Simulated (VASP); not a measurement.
# Te2MoW2S4 in VASP: single point with r2SCAN

Aim: the single point of Te2MoW2S4 with r2SCAN.

All numbers are computed with VASP 6.6.1; they aren't measurements. Logs are shortened: lines on timing, memory, paths and dates and some standing lists are left out, and cuts for length are marked.

## (1) The cell of the first run

The cell holds a slab with vacuum, 9 atoms: a = 3.292 Å, b = 3.292 Å, c = 30.503 Å, α = 90.00°, β = 90.00°, γ = 120.00°.

## (2) Single point, r2SCAN

File POSCAR:

```
Te2MoW2S4
1.0
    3.2920477314      0.0000000000      0.0000000000
   -1.6460238657      2.8509969659      0.0000000000
    0.0000000000      0.0000000000     30.5034710613
Te Mo W S
2 1 2 4
Direct
    0.3333333333      0.6666666667      0.0622354992
    0.3333333333      0.6666666667      0.9377645008
    0.6666666667      0.3333333333      0.0000000000
    0.3333333333      0.6666666667      0.7691334571
    0.3333333333      0.6666666667      0.2308665429
    0.6666666667      0.3333333333      0.7192294642
    0.6666666667      0.3333333333      0.1809180206
    0.6666666667      0.3333333333      0.8190819794
    0.6666666667      0.3333333333      0.2807705358
```

File INCAR.step1:

```
SYSTEM = Te2MoW2S4
PREC = Accurate
ENCUT = 520
ISMEAR = 0
SIGMA = 0.01
LREAL = .FALSE.
LASPH = .TRUE.
NELM = 60
NBANDS = 49
GGA = PE
ALGO = Normal
EDIFF = 1E-4
LWAVE = .TRUE.
LCHARG = .FALSE.
```

File INCAR.step2:

```
SYSTEM = Te2MoW2S4
PREC = Accurate
ENCUT = 520
EDIFF = 1E-6
ISMEAR = 0
SIGMA = 0.01
LREAL = .FALSE.
LASPH = .TRUE.
NELM = 60
ALGO = Normal
ISIF = 2
LWAVE = .FALSE.
LCHARG = .FALSE.
METAGGA = R2SCAN
LMIXTAU = .TRUE.
NBANDS = 49
ISTART = 1
```

File KPOINTS:

```
regular mesh
0
G
  12 12 1
  0 0 0
```

Potentials or basis: VASP PAW PBE potentials, release 64 (Te, Mo_sv, W_sv, S).

On the command line:

```
$ cat potpaw_PBE.64/Te/POTCAR potpaw_PBE.64/Mo_sv/POTCAR potpaw_PBE.64/W_sv/POTCAR potpaw_PBE.64/S/POTCAR > POTCAR
$ cp INCAR.step1 INCAR
$ mpirun -np 1 vasp_std > vasp.out
$ cp INCAR.step2 INCAR
$ mpirun -np 1 vasp_std > vasp.out
```

OUTCAR:

```text
SYSTEM = Te2MoW2S4
   PREC = Accurate
   ENCUT = 520
   EDIFF = 1E-6
   ISMEAR = 0
   LREAL = .FALSE.
   LASPH = .TRUE.
   NELM = 60
   ISIF = 2
   METAGGA = R2SCAN
   ISTART = 1

 ion  position               nearest neighbor table
   1  0.333  0.667  0.062-   3 2.69   3 2.69   3 2.69
   2  0.333  0.667  0.938-   3 2.69   3 2.69   3 2.69
   3  0.667  0.333  0.000-   1 2.69   2 2.69   1 2.69   2 2.69   1 2.69   2 2.69
   4  0.333  0.667  0.769-   6 2.44   6 2.44   6 2.44   8 2.44   8 2.44   8 2.44
   5  0.333  0.667  0.231-   9 2.44   9 2.44   9 2.44   7 2.44   7 2.44   7 2.44
   6  0.667  0.333  0.719-   4 2.44   4 2.44   4 2.44
   7  0.667  0.333  0.181-   5 2.44   5 2.44   5 2.44
   8  0.667  0.333  0.819-   4 2.44   4 2.44   4 2.44
   9  0.667  0.333  0.281-   5 2.44   5 2.44   5 2.44

  LATTYP: Found a hexagonal cell.
 ALAT       =     3.2920477314
 C/A-ratio  =     9.2658046147

  Lattice vectors:

 A1 = (   3.2920477314,   0.0000000000,   0.0000000000)
 A2 = (  -1.6460238657,   2.8509969659,   0.0000000000)
 A3 = (   0.0000000000,   0.0000000000,  30.5034710613)

Analysis of symmetry for initial positions (statically):
=====================================================================
 Subroutine PRICEL returns:
 Original cell was already a primitive cell.

 Routine SETGRP: Setting up the symmetry group for a
 hexagonal supercell.

 Subroutine GETGRP returns: Found 12 space group operations
 (whereof 12 operations were pure point group operations)
 out of a pool of 24 trial point group operations.

The static configuration has the point symmetry D_3h.

Analysis of symmetry for dynamics (positions and initial velocities):
=====================================================================
 Subroutine PRICEL returns:
 Original cell was already a primitive cell.

 Routine SETGRP: Setting up the symmetry group for a
 hexagonal supercell.

 Subroutine GETGRP returns: Found 12 space group operations
 (whereof 12 operations were pure point group operations)
 out of a pool of 24 trial point group operations.

The dynamic configuration has the point symmetry D_3h.

 Subroutine INISYM returns: Found 12 space group operations
 (whereof 12 operations are pure point group operations),
 and found     1 'primitive' translations

----------------------------------------------------------------------------------------

                                     Primitive cell

  volume of cell :     286.2939

  direct lattice vectors                    reciprocal lattice vectors
     3.292047731  0.000000000  0.000000000     0.303762303  0.175377247  0.000000000
    -1.646023866  2.850996966  0.000000000     0.000000000  0.350754495  0.000000000
     0.000000000  0.000000000 30.503471061     0.000000000  0.000000000  0.032783154

  length of vectors
     3.292047731  3.292047731 30.503471061     0.350754495  0.350754495  0.032783154

  position of ions in fractional coordinates (direct lattice)
     0.333333333  0.666666667  0.062235499
     0.333333333  0.666666667  0.937764501
     0.666666667  0.333333333  0.000000000
     0.333333333  0.666666667  0.769133457
     0.333333333  0.666666667  0.230866543
     0.666666667  0.333333333  0.719229464
     0.666666667  0.333333333  0.180918021
     0.666666667  0.333333333  0.819081979
     0.666666667  0.333333333  0.280770536

  ion indices of the primitive-cell ions
   primitive index   ion index
                 1           1
                 2           2
                 3           3
                 4           4
                 5           5
                 6           6
                 7           7
                 8           8
                 9           9

----------------------------------------------------------------------------------------

 KPOINTS: regular mesh

Automatic generation of k-mesh.
 Grid dimensions read from file:
 generate k-points for:   12   12    1

 Generating k-lattice:

  Cartesian coordinates                     Fractional coordinates (reciprocal lattice)
     0.025313525  0.014614771  0.000000000     0.083333333  0.000000000  0.000000000
     0.000000000  0.029229541  0.000000000     0.000000000  0.083333333  0.000000000
     0.000000000  0.000000000  0.032783154     0.000000000  0.000000000  1.000000000

  Length of vectors
     0.029229541  0.029229541  0.032783154

  Shift w.r.t. Gamma in fractional coordinates (k-lattice)
     0.000000000  0.000000000  0.000000000

 Subroutine IBZKPT returns following result:
 ===========================================

 Found     19 irreducible k-points:

 Following reciprocal coordinates:
            Coordinates               Weight
  0.000000  0.000000  0.000000      1.000000
  0.083333 -0.000000  0.000000      6.000000
  0.166667 -0.000000  0.000000      6.000000
  0.250000 -0.000000  0.000000      6.000000
  0.333333 -0.000000  0.000000      6.000000
  0.416667 -0.000000  0.000000      6.000000
[... 11 lines left out ...]
  0.333333  0.250000  0.000000     12.000000
  0.333333  0.333333  0.000000      2.000000
   k-points           NKPTS =     19   k-points in BZ     NKDIM =     19   number of bands    NBANDS=     49
   number of dos      NEDOS =    301   number of ions     NIONS =      9
   total plane-waves  NPLWV = 138240
   dimension x,y,z NGX =    24 NGY =   24 NGZ =  240
   dimension x,y,z NGXF=    48 NGYF=   48 NGZF=  480
   ions per type =               2   1   2   4
   NGX,Y,Z   is equivalent  to a cutoff of  12.12, 12.12, 13.08 a.u.
   NGXF,Y,Z  is equivalent  to a cutoff of  24.24, 24.24, 26.16 a.u.
 SYSTEM =  Te2MoW2S4
   PREC   = accura    normal or accurate (medium, high low for compatibility)
   ISTART =      1    job   : 0-new  1-cont  2-samecut
   ICHARG =      0    charge: 1-file 2-atom 10-const
   ISPIN  =      1    spin polarized calculation?
   LNONCOLLINEAR =      F non collinear calculations
   LSORBIT =      F    spin-orbit coupling
   LASPH  =      T    aspherical Exc in radial PAW
   ENCUT  =  520.0 eV  38.22 Ry    6.18 a.u.   6.12  6.12 56.72*2*pi/ulx,y,z
   NELM   =     60;   NELMIN=  2; NELMDL=  0     # of ELM steps
   EDIFF  = 0.1E-05   stopping-criterion for ELM
   LREAL  =      F    real-space projection
   EDIFFG = 0.1E-04   stopping-criterion for IOM
   NSW    =      0    number of steps for IOM
   IBRION =     -1    ionic relax: 0-MD 1-quasi-New 2-CG
   NFREE  =      0    steps in history (QN), initial steepest desc. (CG)
   ISIF   =      2    stress and relaxation
   ISYM   =      2    0-nonsym 1-usesym 2-fastsym
   POTIM  = 0.5000    time-step for ionic-motion
   TEBEG  =    0.0;   TEEND  =   0.0 temperature during run
   PSTRESS=    0.0 pullay stress
   NELECT =      78.0000    total number of electrons
   NUPDOWN=      -1.0000    fix difference up-down
   EMIN   =  10.00;   EMAX   =-10.00  energy-range for DOS
   EFERMI =   0.00;   METHOD = LEGACY
   ISMEAR =     0;   SIGMA  =   0.01  broadening in eV -4-tet -1-fermi 0-gaus
   EFERMI_NEDOS =   21; number of points for ismear=-14 and -15
   IALGO  =     38    algorithm
   IMIX   =      4    mixing-type and parameters
     AMIX     =   0.40;   BMIX     =  1.00
     AMIX_MAG =   1.60;   BMIX_MAG =  1.00
  volume/ion in A,a.u.               =      31.81       214.67
  Fermi-wavevector in a.u.,A,eV,Ry     =   1.061294  2.005555 15.324849  1.126345
  Thomas-Fermi vector in A             =   2.196705
   LORBIT       =      0    0 simple, 1 ext, 2 COOP (PROOUT), +10 PAW based schemes
   METAGGA = R2SCAN    functional components
   LHFCALC =     F    Hartree Fock is set to
   AEXX    =    0.0000 exact exchange contribution
   IVDW    =     0    specifies the selected vdW correction
   LEPSILON=     F    determine dielectric tensor
   LRPA    =     F    only Hartree local field effects (RPA)
 non-spin polarized calculation
 Gauss-broadening in eV      SIGMA  =   0.01
  energy-cutoff  :      520.00
  volume of cell :      286.29
 maximum number of plane-waves:      7770
   NGX = 13   NGY = 13   NGZ =113

 number of electron      77.9999990 magnetization

 Free energy of the ion-electron system (eV)
  ---------------------------------------------------
  ext. energy  EPLUGINS =         0.00000000
  ---------------------------------------------------
  free energy    TOTEN  =      -217.22803966 eV

  energy without entropy =     -217.22789957  energy(sigma->0) =     -217.22796961

 E-fermi :   3.5084     XC(G=0):  -7.5479

 val. band max:        3.5008796607   @ k =   0.5000  -0.0000   0.0000
 cond. band min:       3.5169754250   @ k =   0.3333   0.3333   0.0000
 fundamental gap:      0.0160957643
 Fermi energy:         3.5083760765

 k-point     1 :       0.0000    0.0000    0.0000
  band No.  band energies     occupation
      1     -74.0197      2.00000
      2     -74.0197      2.00000
      3     -59.2475      2.00000
      4     -37.5274      2.00000
      5     -37.5274      2.00000
      6     -37.4859      2.00000
[... 41 lines left out ...]
     48       7.2758      0.00000
     49       7.2964      0.00000

 k-point     2 :       0.0833   -0.0000    0.0000
  band No.  band energies     occupation
      1     -74.0189      2.00000
      2     -74.0189      2.00000
      3     -59.2457      2.00000
      4     -37.5243      2.00000
      5     -37.5243      2.00000
      6     -37.5030      2.00000
[... 41 lines left out ...]
     48       6.8394      0.00000
     49       6.8665      0.00000

 k-point     3 :       0.1667   -0.0000    0.0000
  band No.  band energies     occupation
      1     -74.0168      2.00000
      2     -74.0168      2.00000
      3     -59.2407      2.00000
      4     -37.5493      2.00000
      5     -37.5493      2.00000
      6     -37.5159      2.00000
[... 41 lines left out ...]
     48       5.6044      0.00000
     49       6.0702      0.00000

 k-point     4 :       0.2500   -0.0000    0.0000
  band No.  band energies     occupation
      1     -74.0139      2.00000
      2     -74.0139      2.00000
      3     -59.2340      2.00000
      4     -37.6120      2.00000
      5     -37.6120      2.00000
      6     -37.5156      2.00000
[... 717 lines left out ...]
     48       5.9460      0.00000
     49       7.0859      0.00000

 k-point    18 :       0.3333    0.2500    0.0000
  band No.  band energies     occupation
      1     -74.0070      2.00000
      2     -74.0070      2.00000
      3     -59.2179      2.00000
      4     -37.6928      2.00000
      5     -37.6928      2.00000
      6     -37.6168      2.00000
[... 41 lines left out ...]
     48       6.1222      0.00000
     49       7.2133      0.00000

 k-point    19 :       0.3333    0.3333    0.0000
  band No.  band energies     occupation
      1     -74.0066      2.00000
      2     -74.0066      2.00000
      3     -59.2170      2.00000
      4     -37.6743      2.00000
      5     -37.6743      2.00000
      6     -37.6457      2.00000
[... 41 lines left out ...]
     48       6.2446      0.00000
     49       7.3723      0.00000

------------------------ aborting loop because EDIFF is reached ----------------------------------------

  FORCE on cell =-STRESS in cart. coord.  units (eV):
  Direction    XX          YY          ZZ          XY          YZ          ZX
  --------------------------------------------------------------------------------------
  -------------------------------------------------------------------------------------
  Total        0.0029279      0.0029279      0.2414442      0.0000000      0.0000000      0.0000000
  in kB        0.0163855      0.0163855      1.3511860      0.0000000      0.0000000      0.0000000
  external PRESSURE =       0.4613190 kB  Pullay stress =       0.0000000 kB

 VOLUME and BASIS-vectors are now :
 -----------------------------------------------------------------------------
  energy-cutoff  :      520.00
  volume of cell :      286.29
      direct lattice vectors                 reciprocal lattice vectors
     3.292047731  0.000000000  0.000000000     0.303762303  0.175377247  0.000000000
    -1.646023866  2.850996966  0.000000000     0.000000000  0.350754495  0.000000000
     0.000000000  0.000000000 30.503471061     0.000000000  0.000000000  0.032783154

 POSITION                                       TOTAL-FORCE (eV/Angst)
 -----------------------------------------------------------------------------------
     -0.00000      1.90066      1.89840         0.000000     -0.000000      0.021643
     -0.00000      1.90066     28.60507         0.000000     -0.000000     -0.021643
      1.64602      0.95033      0.00000        -0.000000     -0.000000     -0.000000
     -0.00000      1.90066     23.46124         0.000000      0.000000     -0.000773
     -0.00000      1.90066      7.04223         0.000000      0.000000      0.000773
      1.64602      0.95033     21.93900        -0.000000      0.000000     -0.037067
      1.64602      0.95033      5.51863        -0.000000      0.000000     -0.036536
      1.64602      0.95033     24.98484        -0.000000      0.000000      0.036536
      1.64602      0.95033      8.56448        -0.000000      0.000000      0.037067
 -----------------------------------------------------------------------------------
    total drift:                               -0.000002      0.000001      0.000000

  FREE ENERGIE OF THE ION-ELECTRON SYSTEM (eV)
  ---------------------------------------------------
  free  energy   TOTEN  =      -217.2280396590 eV

  energy  without entropy=     -217.2278995692  energy(sigma->0) =     -217.22796961
```

Run time: 61 min. Hardware: 1 thread of Oxide Virtual Turin-like, shared host; peak memory 0.54 GiB.

Results:

```yaml
Free_energy: -217.2280 eV
Largest_force: 0.037 eV/Å
Band_gap_on_the_k_mesh: 0.02 eV (least direct gap 0.37 eV)
```

Forces on the atoms (eV/Å):
```
Te   0.000  0.000  0.022
Te   0.000  0.000 -0.022
Mo   0.000  0.000  0.000
W    0.000  0.000 -0.001
W    0.000  0.000  0.001
S    0.000  0.000 -0.037
S    0.000  0.000 -0.037
S    0.000  0.000  0.037
S    0.000  0.000  0.037
```

Levels at points of the mesh, in eV from the valence-band top:
```csv
k point,band 37,band 38,band 39,band 40,band 41,band 42
"(0.00, 0.00, 0.00)",-0.88,-0.74,-0.74,1.40,1.40,1.40
"(0.50, 0.00, 0.00)",-2.28,-1.35,0.00,1.13,1.13,1.54
```

Caveat: there is no dipole correction, which matters where the two faces differ; the PAW data sets were made with another functional, which shifts forces and pressure a little; spin-orbit coupling is left out, which moves the levels of the heavy elements.
